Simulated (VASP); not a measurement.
# BeCo (Pm-3m) in VASP: single point with PBE+D3(BJ)

Aim: the single point of BeCo with PBE+D3(BJ).

Program: VASP 6.6.1. These are calculated values, not measurements. Logs are shortened: lines on timing, memory, paths and dates and some standing lists are left out, and cuts for length are marked.

### Step 1. Starting point

Symmetry: Pm-3m, No. 221, cubic system. Conventional cell: a = 2.558 Å, b = 2.558 Å, c = 2.558 Å, α = 90.00°, β = 90.00°, γ = 90.00°. Be (site symmetry m-3m) has 8 Co at 2.22 Å as nearest neighbours. Around Co (site symmetry m-3m) lie 8 Be at 2.22 Å.

The cell comes from a database or a generator and needn't be the stable form of this composition.

### Step 2. Single point, PBE+D3(BJ), collinear spin, typed start

INCAR reads:

```
PREC = Accurate
ENCUT = 520
EDIFF = 1E-7
ISMEAR = 0
SIGMA = 0.1
LREAL = False
LASPH = True
NELM = 150
ALGO = Fast
ISIF = 2
LWAVE = False
LCHARG = False
ISPIN = 2
MAGMOM = 0 -0.42
LORBIT = 11
LMAXMIX = 4
GGA = PE
IVDW = 12
NBANDS = 16
```

KPOINTS reads:

```
Automatic mesh
0
Gamma
  22 22 22
```

POSCAR reads:

```
BeCo
1.0
    2.5584602107      0.0000000000      0.0000000000
    0.0000000000      2.5584602107      0.0000000000
    0.0000000000      0.0000000000      2.5584602107
Be Co
1 1
Direct
    0.0000000000      0.0000000000      0.0000000000
    0.5000000000      0.5000000000      0.5000000000
```

Potentials or basis: VASP PAW PBE potentials, release 64 (Be, Co).

The run is started by

```console
$ cat potpaw_PBE.64/Be/POTCAR potpaw_PBE.64/Co/POTCAR > POTCAR
$ mpirun -np 1 vasp_std > vasp.out
```

OUTCAR:

```text
PREC = Accurate
   ENCUT = 520
   EDIFF = 1E-7
   ISMEAR = 0
   LREAL = False
   LASPH = True
   NELM = 150
   ISIF = 2
   ISPIN = 2
   LORBIT = 11
   GGA = PE
   IVDW = 12
 IVDW          = 12

 ion  position               nearest neighbor table
   1  0.000  0.000  0.000-   2 2.22   2 2.22   2 2.22   2 2.22   2 2.22   2 2.22   2 2.22   2 2.22

   2  0.500  0.500  0.500-   1 2.22   1 2.22   1 2.22   1 2.22   1 2.22   1 2.22   1 2.22   1 2.22

  LATTYP: Found a simple cubic cell.
 ALAT       =     2.5584602107

  Lattice vectors:

 A1 = (   2.5584602107,   0.0000000000,   0.0000000000)
 A2 = (   0.0000000000,   2.5584602107,   0.0000000000)
 A3 = (   0.0000000000,   0.0000000000,   2.5584602107)

Analysis of symmetry for initial positions (statically):
=====================================================================
 Subroutine PRICEL returns:
 Original cell was already a primitive cell.

 Routine SETGRP: Setting up the symmetry group for a
 simple cubic supercell.

 Subroutine GETGRP returns: Found 48 space group operations
 (whereof 48 operations were pure point group operations)
 out of a pool of 48 trial point group operations.

The static configuration has the point symmetry O_h .

Analysis of symmetry for dynamics (positions and initial velocities):
=====================================================================
 Subroutine PRICEL returns:
 Original cell was already a primitive cell.

 Routine SETGRP: Setting up the symmetry group for a
 simple cubic supercell.

 Subroutine GETGRP returns: Found 48 space group operations
 (whereof 48 operations were pure point group operations)
 out of a pool of 48 trial point group operations.

The dynamic configuration has the point symmetry O_h .

Analysis of structural, dynamic, and magnetic symmetry:
=====================================================================
 Subroutine PRICEL returns:
 Original cell was already a primitive cell.

 Routine SETGRP: Setting up the symmetry group for a
 simple cubic supercell.

 Subroutine GETGRP returns: Found 48 space group operations
 (whereof 48 operations were pure point group operations)
 out of a pool of 48 trial point group operations.

The overall configuration has the point symmetry O_h .

 Subroutine INISYM returns: Found 48 space group operations
 (whereof 48 operations are pure point group operations),
 and found     1 'primitive' translations

----------------------------------------------------------------------------------------

                                     Primitive cell

  volume of cell :      16.7470

  direct lattice vectors                    reciprocal lattice vectors
     2.558460211  0.000000000  0.000000000     0.390860095  0.000000000  0.000000000
     0.000000000  2.558460211  0.000000000     0.000000000  0.390860095  0.000000000
     0.000000000  0.000000000  2.558460211     0.000000000  0.000000000  0.390860095

  length of vectors
     2.558460211  2.558460211  2.558460211     0.390860095  0.390860095  0.390860095

  position of ions in fractional coordinates (direct lattice)
     0.000000000  0.000000000  0.000000000
     0.500000000  0.500000000  0.500000000

  ion indices of the primitive-cell ions
   primitive index   ion index
                 1           1
                 2           2

----------------------------------------------------------------------------------------

 KPOINTS: Automatic mesh

Automatic generation of k-mesh.
 Grid dimensions read from file:
 generate k-points for:   22   22   22

 Generating k-lattice:

  Cartesian coordinates                     Fractional coordinates (reciprocal lattice)
     0.017766368  0.000000000  0.000000000     0.045454545  0.000000000  0.000000000
     0.000000000  0.017766368  0.000000000     0.000000000  0.045454545  0.000000000
     0.000000000  0.000000000  0.017766368     0.000000000  0.000000000  0.045454545

  Length of vectors
     0.017766368  0.017766368  0.017766368

  Shift w.r.t. Gamma in fractional coordinates (k-lattice)
     0.000000000  0.000000000  0.000000000

 Subroutine IBZKPT returns following result:
 ===========================================

 Found    364 irreducible k-points:

 Following reciprocal coordinates:
            Coordinates               Weight
  0.000000  0.000000  0.000000      1.000000
  0.045455  0.000000  0.000000      6.000000
  0.090909  0.000000  0.000000      6.000000
  0.136364  0.000000  0.000000      6.000000
  0.181818  0.000000  0.000000      6.000000
  0.227273  0.000000  0.000000      6.000000
[... 16 lines left out ...]
  0.500000  0.045455  0.000000     12.000000
  0.090909  0.090909  0.000000     12.000000
 [... further k-points ...]
   k-points           NKPTS =    364   k-points in BZ     NKDIM =    364   number of bands    NBANDS=     16
   number of dos      NEDOS =    301   number of ions     NIONS =      2
   total plane-waves  NPLWV =   8000
   dimension x,y,z NGX =    20 NGY =   20 NGZ =   20
   dimension x,y,z NGXF=    40 NGYF=   40 NGZF=   40
   ions per type =               1   1
   NGX,Y,Z   is equivalent  to a cutoff of  13.00, 13.00, 13.00 a.u.
   NGXF,Y,Z  is equivalent  to a cutoff of  25.99, 25.99, 25.99 a.u.
 SYSTEM =  unknown system
   PREC   = accura    normal or accurate (medium, high low for compatibility)
   ISTART =      0    job   : 0-new  1-cont  2-samecut
   ICHARG =      2    charge: 1-file 2-atom 10-const
   ISPIN  =      2    spin polarized calculation?
   LNONCOLLINEAR =      F non collinear calculations
   LSORBIT =      F    spin-orbit coupling
   LASPH  =      T    aspherical Exc in radial PAW
   ENCUT  =  520.0 eV  38.22 Ry    6.18 a.u.   4.76  4.76  4.76*2*pi/ulx,y,z
   NELM   =    150;   NELMIN=  2; NELMDL= -5     # of ELM steps
   EDIFF  = 0.1E-06   stopping-criterion for ELM
   LREAL  =      F    real-space projection
   EDIFFG = 0.1E-05   stopping-criterion for IOM
   NSW    =      0    number of steps for IOM
   IBRION =     -1    ionic relax: 0-MD 1-quasi-New 2-CG
   NFREE  =      0    steps in history (QN), initial steepest desc. (CG)
   ISIF   =      2    stress and relaxation
   ISYM   =      2    0-nonsym 1-usesym 2-fastsym
   POTIM  = 0.5000    time-step for ionic-motion
   TEBEG  =    0.0;   TEEND  =   0.0 temperature during run
   PSTRESS=    0.0 pullay stress
   NELECT =      11.0000    total number of electrons
   NUPDOWN=      -1.0000    fix difference up-down
   EMIN   =  10.00;   EMAX   =-10.00  energy-range for DOS
   EFERMI =   0.00;   METHOD = LEGACY
   ISMEAR =     0;   SIGMA  =   0.10  broadening in eV -4-tet -1-fermi 0-gaus
   EFERMI_NEDOS =   21; number of points for ismear=-14 and -15
   IALGO  =     68    algorithm
   IMIX   =      4    mixing-type and parameters
     AMIX     =   0.40;   BMIX     =  1.00
     AMIX_MAG =   1.60;   BMIX_MAG =  1.00
  volume/ion in A,a.u.               =       8.37        56.51
  Fermi-wavevector in a.u.,A,eV,Ry     =   1.423073  2.689217 27.553643  2.025136
  Thomas-Fermi vector in A             =   2.543709
   LORBIT       =     11    0 simple, 1 ext, 2 COOP (PROOUT), +10 PAW based schemes
   GGA     = PE    functional components
   LHFCALC =     F    Hartree Fock is set to
   AEXX    =    0.0000 exact exchange contribution
   IVDW    =    12    specifies the selected vdW correction
   LEPSILON=     F    determine dielectric tensor
   LRPA    =     F    only Hartree local field effects (RPA)
 spin polarized calculation
 RMM-DIIS sequential band-by-band and
 Gauss-broadening in eV      SIGMA  =   0.10
  energy-cutoff  :      520.00
  volume of cell :       16.75
 maximum number of plane-waves:       468
 NGX is ok and might be reduce to    20
   NGX =  9   NGY =  9   NGZ =  9

 number of electron      11.0000011 magnetization      -0.3449475

 Free energy of the ion-electron system (eV)
  ---------------------------------------------------
  ext. energy  EPLUGINS =         0.00000000
  ---------------------------------------------------
  free energy    TOTEN  =       -11.39800555 eV

  energy without entropy =      -11.38934129  energy(sigma->0) =      -11.39367342

 E-fermi :   9.4198     XC(G=0): -12.7741

 val. band max:        9.4197752801   @ k =   0.1364   0.0909   0.0909
 cond. band min:       9.4225891879   @ k =   0.3636   0.1364   0.0909
 fundamental gap:      0.0028139078
 Fermi energy:         9.4197816017

 spin component 1

 k-point     1 :       0.0000    0.0000    0.0000
  band No.  band energies     occupation
      1      -0.3580      1.00000
      2       6.7269      1.00000
      3       6.7269      1.00000
      4       9.6206      0.00225
      5       9.6206      0.00225
      6       9.6206      0.00225
[... 8 lines left out ...]
     15      40.0245      0.00000
     16      41.3884      0.00000
[... 419 lines left out ...]
 k-point    24 :       0.0909    0.0909    0.0000
  band No.  band energies     occupation
      1      -0.0124      1.00000
      2       6.7779      1.00000
      3       6.7945      1.00000
      4       9.3544      0.82236
      5       9.4516      0.32638
      6       9.5555      0.02747
[... 8 lines left out ...]
     15      38.6406      0.00000
     16      39.6787      0.00000

 [... further k-points ...]

 spin component 2

 k-point     1 :       0.0000    0.0000    0.0000
  band No.  band energies     occupation
      1      -0.3608      1.00000
      2       6.4882      1.00000
      3       6.4882      1.00000
      4       9.1894      0.99944
      5       9.1894      0.99944
      6       9.1894      0.99944
[... 8 lines left out ...]
     15      39.9587      0.00000
     16      41.3847      0.00000
[... 419 lines left out ...]
 k-point    24 :       0.0909    0.0909    0.0000
  band No.  band energies     occupation
      1      -0.0151      1.00000
      2       6.5463      1.00000
      3       6.5563      1.00000
      4       8.9402      1.00000
      5       9.0326      1.00000
      6       9.1266      0.99998
[... 8 lines left out ...]
     15      38.5986      0.00000
     16      39.6592      0.00000

 [... further k-points ...]

------------------------ aborting loop because EDIFF is reached ----------------------------------------

 Edisp (eV)   -0.86359

 E8    (eV) :    -0.3441

  FORCE on cell =-STRESS in cart. coord.  units (eV):
  Direction    XX          YY          ZZ          XY          YZ          ZX
  --------------------------------------------------------------------------------------
  -------------------------------------------------------------------------------------
  Total      -0.02171    -0.02171    -0.02171     0.00000     0.00000    -0.00000
  in kB      -2.07677    -2.07677    -2.07677     0.00000     0.00000    -0.00000
  external pressure =       -2.08 kB  Pullay stress =        0.00 kB

 VOLUME and BASIS-vectors are now :
 -----------------------------------------------------------------------------
  energy-cutoff  :      520.00
  volume of cell :       16.75
      direct lattice vectors                 reciprocal lattice vectors
     2.558460211  0.000000000  0.000000000     0.390860095  0.000000000  0.000000000
     0.000000000  2.558460211  0.000000000     0.000000000  0.390860095  0.000000000
     0.000000000  0.000000000  2.558460211     0.000000000  0.000000000  0.390860095

 POSITION                                       TOTAL-FORCE (eV/Angst)
 -----------------------------------------------------------------------------------
      0.00000      0.00000      0.00000         0.000000      0.000000      0.000000
      1.27923      1.27923      1.27923         0.000000      0.000000      0.000000
 -----------------------------------------------------------------------------------
    total drift:                               -0.000000      0.000000     -0.000000

  FREE ENERGIE OF THE ION-ELECTRON SYSTEM (eV)
  ---------------------------------------------------
  free  energy   TOTEN  =       -12.2615953487 eV

  energy  without entropy=      -12.2529310881  energy(sigma->0) =      -12.25726322

 total charge

# of ion       s       p       d       tot
------------------------------------------
    1        0.474   0.767   0.000   1.241
    2        0.498   0.607   7.454   8.559
--------------------------------------------------
tot          0.971   1.374   7.454   9.799

 magnetization (x)

# of ion       s       p       d       tot
------------------------------------------
    1        0.005   0.016   0.000   0.021
    2       -0.001  -0.002  -0.364  -0.366
--------------------------------------------------
tot          0.004   0.014  -0.364  -0.346
```

It took 2.6 min on 1 thread of Intel Xeon Platinum 8259CL at 2.50GHz (Skylake/Cascade Lake), shared host; peak memory 0.26 GiB.

Results:

```yaml
Free_energy: -12.2616 eV
Pressure: -0.2 GPa
Band_gap_on_the_k_mesh: none (metal or under the smearing width)
Net_moment: -0.34 μB per cell
Site_moments: Be +0.02; Co -0.37 μB
Valence_electrons_inside_the_program's_atomic_spheres: Be 1.24; Co 8.56
Dispersion_energy_per_atom: -0.432 eV
```

Caveat: pairwise dispersion overbinds metals, which lowers pressure and volume.
